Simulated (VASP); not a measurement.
# Zr3Ru (I4/mmm) in VASP: a series of runs

Zr3Ru is run at these levels: PBE; tasks: single point.

Program: VASP 6.6.1. These are calculated values, not measurements. Logs are shortened: lines on timing, memory, paths and dates and some standing lists are left out, and cuts for length are marked.

## 1. The cell of the first run

Symmetry: I4/mmm, No. 139, tetragonal system. Conventional cell: a = 4.145 Å, b = 4.145 Å, c = 10.367 Å, α = 90.00°, β = 90.00°, γ = 90.00°. Zr (site symmetry -4m2) has 8 Zr at 2.93 to 3.32 Å and 4 Ru at 3.32 Å within 3.9 Å. Within 3.9 Å of Zr (site symmetry 4/mmm) lie 4 Ru at 2.93 Å and 8 Zr at 3.32 Å. Within 3.9 Å of Ru (site symmetry 4/mmm) lie 12 Zr at 2.93 to 3.32 Å.

## 2. Single point, PBE (Rh replaced by Ru, lengths x 1.004, strained)

INCAR reads:

```
SYSTEM = Zr3Ru
ALGO = Normal ; EDIFF = 1E-6
ENCUT = 520 ; GGA = PE
ISIF = 2 ; ISMEAR = 0
LASPH = .TRUE. ; LCHARG = .FALSE.
LREAL = .FALSE. ; LWAVE = .FALSE.
NBANDS = 33 ; NELM = 100
PREC = Accurate ; SIGMA = 0.1
```

KPOINTS reads:

```
k-points
0
G
  14 14 14
  0 0 0
```

POSCAR reads:

```
Zr3Ru
1.0
   -2.0723359623      2.0723359623      5.1835157354
    2.0723359623     -2.0723359623      5.1835157354
    2.0723359623      2.0723359623     -5.1835157354
Zr Ru
3 1
Direct
    0.7500000000      0.2500000000      0.5000000000
    0.2500000000      0.7500000000      0.5000000000
    0.5000000000      0.5000000000      0.0000000000
    0.0000000000      0.0000000000      0.0000000000
```

Potentials or basis: VASP PAW PBE potentials, release 64 (Zr_sv, Ru_pv).

Run with:

```bash
$ cat potpaw_PBE.64/Zr_sv/POTCAR potpaw_PBE.64/Ru_pv/POTCAR > POTCAR
$ mpirun -np 1 vasp_std > vasp.out
```

OUTCAR:

```text
SYSTEM = Zr3Ru
   EDIFF = 1E-6
   ENCUT = 520
   GGA = PE
   ISIF = 2
   ISMEAR = 0
   LASPH = .TRUE.
   LREAL = .FALSE.
   NELM = 100
   PREC = Accurate

 ion  position               nearest neighbor table
   1  0.750  0.250  0.500-   2 2.93   2 2.93   2 2.93   2 2.93   4 3.32   3 3.32   4 3.32   4 3.32
                             3 3.32   3 3.32   4 3.32   3 3.32
   2  0.250  0.750  0.500-   1 2.93   1 2.93   1 2.93   1 2.93   4 3.32   3 3.32   4 3.32   3 3.32
                             4 3.32   4 3.32   3 3.32   3 3.32
   3  0.500  0.500  0.000-   4 2.93   4 2.93   4 2.93   4 2.93   2 3.32   1 3.32   2 3.32   1 3.32
                             2 3.32   2 3.32   1 3.32   1 3.32
   4  0.000  0.000  0.000-   3 2.93   3 2.93   3 2.93   3 2.93   2 3.32   1 3.32   2 3.32   2 3.32
                             1 3.32   1 3.32   2 3.32   1 3.32

  LATTYP: Found a body centered tetragonal cell.
 ALAT       =     4.1446719246
 C/A-ratio  =     2.5012912142

  Lattice vectors:

 A1 = (  -2.0723359623,   2.0723359623,   5.1835157354)
 A2 = (   2.0723359623,  -2.0723359623,   5.1835157354)
 A3 = (   2.0723359623,   2.0723359623,  -5.1835157354)

Analysis of symmetry for initial positions (statically):
=====================================================================
 Subroutine PRICEL returns:
 Original cell was already a primitive cell.

 Routine SETGRP: Setting up the symmetry group for a
 body centered tetragonal supercell.

 Subroutine GETGRP returns: Found 16 space group operations
 (whereof 16 operations were pure point group operations)
 out of a pool of 16 trial point group operations.

The static configuration has the point symmetry D_4h.

Analysis of symmetry for dynamics (positions and initial velocities):
=====================================================================
 Subroutine PRICEL returns:
 Original cell was already a primitive cell.

 Routine SETGRP: Setting up the symmetry group for a
 body centered tetragonal supercell.

 Subroutine GETGRP returns: Found 16 space group operations
 (whereof 16 operations were pure point group operations)
 out of a pool of 16 trial point group operations.

The dynamic configuration has the point symmetry D_4h.

 Subroutine INISYM returns: Found 16 space group operations
 (whereof 16 operations are pure point group operations),
 and found     1 'primitive' translations

----------------------------------------------------------------------------------------

                                     Primitive cell

  volume of cell :      89.0440

  direct lattice vectors                    reciprocal lattice vectors
    -2.072335962  2.072335962  5.183515735     0.000000000  0.241273620  0.096459628
     2.072335962 -2.072335962  5.183515735     0.241273620  0.000000000  0.096459628
     2.072335962  2.072335962 -5.183515735     0.241273620  0.241273620  0.000000000

  length of vectors
     5.954661037  5.954661037  5.954661037     0.259841143  0.259841143  0.341212426

  position of ions in fractional coordinates (direct lattice)
     0.750000000  0.250000000  0.500000000
     0.250000000  0.750000000  0.500000000
     0.500000000  0.500000000  0.000000000
     0.000000000  0.000000000  0.000000000

  ion indices of the primitive-cell ions
   primitive index   ion index
                 1           1
                 2           2
                 3           3
                 4           4

----------------------------------------------------------------------------------------

 KPOINTS: k-points

Automatic generation of k-mesh.
 Grid dimensions read from file:
 generate k-points for:   14   14   14

 Generating k-lattice:

  Cartesian coordinates                     Fractional coordinates (reciprocal lattice)
     0.000000000  0.017233830  0.006889973     0.071428571  0.000000000  0.000000000
     0.017233830  0.000000000  0.006889973     0.000000000  0.071428571  0.000000000
     0.017233830  0.017233830  0.000000000     0.000000000  0.000000000  0.071428571

  Length of vectors
     0.018560082  0.018560082  0.024372316

  Shift w.r.t. Gamma in fractional coordinates (k-lattice)
     0.000000000  0.000000000  0.000000000

 Subroutine IBZKPT returns following result:
 ===========================================

 Found    244 irreducible k-points:

 Following reciprocal coordinates:
            Coordinates               Weight
  0.000000  0.000000  0.000000      1.000000
  0.071429  0.000000  0.000000      8.000000
  0.142857 -0.000000  0.000000      8.000000
  0.214286 -0.000000  0.000000      8.000000
  0.285714 -0.000000  0.000000      8.000000
  0.357143 -0.000000  0.000000      8.000000
[... 16 lines left out ...]
  0.214286  0.142857  0.000000     16.000000
  0.285714  0.142857 -0.000000     16.000000
 [... further k-points ...]
   k-points           NKPTS =    244   k-points in BZ     NKDIM =    244   number of bands    NBANDS=     33
   number of dos      NEDOS =    301   number of ions     NIONS =      4
   total plane-waves  NPLWV = 110592
   dimension x,y,z NGX =    48 NGY =   48 NGZ =   48
   dimension x,y,z NGXF=    96 NGYF=   96 NGZF=   96
   ions per type =               3   1
   NGX,Y,Z   is equivalent  to a cutoff of  13.40, 13.40, 13.40 a.u.
   NGXF,Y,Z  is equivalent  to a cutoff of  26.80, 26.80, 26.80 a.u.
 SYSTEM =  Zr3Ru
   PREC   = accura    normal or accurate (medium, high low for compatibility)
   ISTART =      0    job   : 0-new  1-cont  2-samecut
   ICHARG =      2    charge: 1-file 2-atom 10-const
   ISPIN  =      1    spin polarized calculation?
   LNONCOLLINEAR =      F non collinear calculations
   LSORBIT =      F    spin-orbit coupling
   LASPH  =      T    aspherical Exc in radial PAW
   ENCUT  =  520.0 eV  38.22 Ry    6.18 a.u.  11.07 11.07 11.07*2*pi/ulx,y,z
   NELM   =    100;   NELMIN=  2; NELMDL= -5     # of ELM steps
   EDIFF  = 0.1E-05   stopping-criterion for ELM
   LREAL  =      F    real-space projection
   EDIFFG = 0.1E-04   stopping-criterion for IOM
   NSW    =      0    number of steps for IOM
   IBRION =     -1    ionic relax: 0-MD 1-quasi-New 2-CG
   NFREE  =      0    steps in history (QN), initial steepest desc. (CG)
   ISIF   =      2    stress and relaxation
   ISYM   =      2    0-nonsym 1-usesym 2-fastsym
   POTIM  = 0.5000    time-step for ionic-motion
   TEBEG  =    0.0;   TEEND  =   0.0 temperature during run
   PSTRESS=    0.0 pullay stress
   NELECT =      50.0000    total number of electrons
   NUPDOWN=      -1.0000    fix difference up-down
   EMIN   =  10.00;   EMAX   =-10.00  energy-range for DOS
   EFERMI =   0.00;   METHOD = LEGACY
   ISMEAR =     0;   SIGMA  =   0.10  broadening in eV -4-tet -1-fermi 0-gaus
   EFERMI_NEDOS =   21; number of points for ismear=-14 and -15
   IALGO  =     38    algorithm
   IMIX   =      4    mixing-type and parameters
     AMIX     =   0.40;   BMIX     =  1.00
     AMIX_MAG =   1.60;   BMIX_MAG =  1.00
  volume/ion in A,a.u.               =      22.26       150.22
  Fermi-wavevector in a.u.,A,eV,Ry     =   1.350610  2.552283 24.819027  1.824147
  Thomas-Fermi vector in A             =   2.478100
   LORBIT       =      0    0 simple, 1 ext, 2 COOP (PROOUT), +10 PAW based schemes
   GGA     = PE    functional components
   LHFCALC =     F    Hartree Fock is set to
   AEXX    =    0.0000 exact exchange contribution
   IVDW    =     0    specifies the selected vdW correction
   LEPSILON=     F    determine dielectric tensor
   LRPA    =     F    only Hartree local field effects (RPA)
 non-spin polarized calculation
 Gauss-broadening in eV      SIGMA  =   0.10
  energy-cutoff  :      520.00
  volume of cell :       89.04
 maximum number of plane-waves:      2427
 NGX is ok and might be reduce to    48
   NGX = 23   NGY = 23   NGZ = 23

 number of electron      50.0000001 magnetization

 Free energy of the ion-electron system (eV)
  ---------------------------------------------------
  ext. energy  EPLUGINS =         0.00000000
  ---------------------------------------------------
  free energy    TOTEN  =       -34.78292525 eV

  energy without entropy =      -34.75589635  energy(sigma->0) =      -34.76941080

 E-fermi :   8.5063     XC(G=0): -11.2704

 val. band max:        8.5043557738   @ k =  -0.0714   0.4286   0.0714
 cond. band min:       8.5078096813   @ k =   0.0714   0.0714   0.0000
 fundamental gap:      0.0034539075
 Fermi energy:         8.5063241826

 k-point     1 :       0.0000    0.0000    0.0000
  band No.  band energies     occupation
      1     -40.4244      2.00000
      2     -40.1095      2.00000
      3     -39.8603      2.00000
      4     -33.4819      2.00000
      5     -33.4819      2.00000
      6     -33.4737      2.00000
[... 25 lines left out ...]
     32      11.3125      0.00000
     33      13.2426      0.00000

 k-point     2 :       0.0714    0.0000    0.0000
  band No.  band energies     occupation
      1     -40.4241      2.00000
      2     -40.1066      2.00000
      3     -39.8635      2.00000
      4     -33.4818      2.00000
      5     -33.4818      2.00000
      6     -33.4736      2.00000
[... 25 lines left out ...]
     32      11.3081      0.00000
     33      12.9285      0.00000

 k-point     3 :       0.1429   -0.0000    0.0000
  band No.  band energies     occupation
      1     -40.4234      2.00000
      2     -40.0979      2.00000
      3     -39.8729      2.00000
      4     -33.4818      2.00000
      5     -33.4816      2.00000
      6     -33.4736      2.00000
[... 25 lines left out ...]
     32      11.4495      0.00000
     33      12.4604      0.00000

 k-point     4 :       0.2143   -0.0000    0.0000
  band No.  band energies     occupation
      1     -40.4224      2.00000
      2     -40.0837      2.00000
      3     -39.8881      2.00000
      4     -33.4818      2.00000
      5     -33.4814      2.00000
      6     -33.4734      2.00000
[... 25 lines left out ...]
     32      11.6817      0.00000
     33      11.9070      0.00000

 k-point     5 :       0.2857   -0.0000    0.0000
  band No.  band energies     occupation
      1     -40.4214      2.00000
      2     -40.0646      2.00000
      3     -39.9083      2.00000
      4     -33.4817      2.00000
      5     -33.4812      2.00000
      6     -33.4733      2.00000
[... 604 lines left out ...]
 k-point    22 :       0.1429    0.1429    0.0000
  band No.  band energies     occupation
      1     -40.4221      2.00000
      2     -40.0877      2.00000
      3     -39.8842      2.00000
      4     -33.4826      2.00000
      5     -33.4810      2.00000
      6     -33.4734      2.00000
[... 25 lines left out ...]
     32      11.7214      0.00000
     33      12.1124      0.00000

 k-point    23 :       0.2143    0.1429    0.0000
  band No.  band energies     occupation
      1     -40.4211      2.00000
      2     -40.0749      2.00000
      3     -39.8978      2.00000
      4     -33.4829      2.00000
      5     -33.4808      2.00000
      6     -33.4733      2.00000
[... 25 lines left out ...]
     32      11.6139      0.00000
     33      11.9688      0.00000

 k-point    24 :       0.2857    0.1429   -0.0000
  band No.  band energies     occupation
      1     -40.4201      2.00000
      2     -40.0575      2.00000
      3     -39.9159      2.00000
      4     -33.4830      2.00000
      5     -33.4809      2.00000
      6     -33.4732      2.00000
[... 25 lines left out ...]
     32      11.2397      0.00000
     33      11.8690      0.00000

 [... further k-points ...]
[... 5 lines left out ...]
  --------------------------------------------------------------------------------------
  -------------------------------------------------------------------------------------
  Total       -6.6518487     -6.6518487     -4.6645224      0.0000000      0.0000000     -0.0000000
  in kB     -119.6873373   -119.6873373    -83.9291880      0.0000000      0.0000000     -0.0000000
  external PRESSURE =    -107.7679542 kB  Pullay stress =       0.0000000 kB

 VOLUME and BASIS-vectors are now :
 -----------------------------------------------------------------------------
  energy-cutoff  :      520.00
  volume of cell :       89.04
      direct lattice vectors                 reciprocal lattice vectors
    -2.072335962  2.072335962  5.183515735     0.000000000  0.241273620  0.096459628
     2.072335962 -2.072335962  5.183515735     0.241273620  0.000000000  0.096459628
     2.072335962  2.072335962 -5.183515735     0.241273620  0.241273620  0.000000000

 POSITION                                       TOTAL-FORCE (eV/Angst)
 -----------------------------------------------------------------------------------
      0.00000      2.07234      2.59176        -0.000000     -0.000000     -0.000000
      2.07234      0.00000      2.59176        -0.000000      0.000000      0.000000
      0.00000      0.00000      5.18352         0.000000     -0.000000      0.000000
      0.00000      0.00000      0.00000         0.000000     -0.000000      0.000000
 -----------------------------------------------------------------------------------
    total drift:                                0.000000     -0.000000      0.000000

  FREE ENERGIE OF THE ION-ELECTRON SYSTEM (eV)
  ---------------------------------------------------
  free  energy   TOTEN  =       -34.7829252462 eV

  energy  without entropy=      -34.7558963471  energy(sigma->0) =      -34.76941080
```

Run time: 15 min. Hardware: 1 thread of Intel Xeon Platinum 8488C (Sapphire Rapids), shared host; peak memory 0.77 GiB.

What came out:

- Free energy: -34.7829 eV
- Pressure: -10.8 GPa
- Band gap on the k mesh: zero (bands 25 and 26 overlap by 0.62 eV)

Stress tensor (GPa, compression positive):
```
-11.97   0.00   0.00
  0.00 -11.97   0.00
  0.00   0.00  -8.39
```

Levels at points of the mesh, in eV from the Fermi level:
```
           k point  band 22  band 23  band 24  band 25  band 26  band 27  band 28  band 29
(0.00, 0.00, 0.00)    -1.42    -0.89    -0.20    -0.20    -0.17     1.04     1.43     1.43
(0.50, 0.00, 0.00)    -1.19    -1.11    -0.48    -0.21     0.07     0.24     1.05     1.45
(0.50, 0.50, 0.00)    -1.21    -0.79    -0.53    -0.33    -0.08     1.12     1.46     1.52
(0.50, 0.50, 0.50)    -2.28    -1.24    -1.10     0.07     1.04     1.04     2.37     2.96
```

Caveat: the cell differs from its parent crystal (Rh replaced by Ru, lengths x 1.004, strained); the cell stands under tension.

(Part 1 of 2 ends here.)

The gap in the log of VASP goes by the Fermi energy; the results here count the filled bands.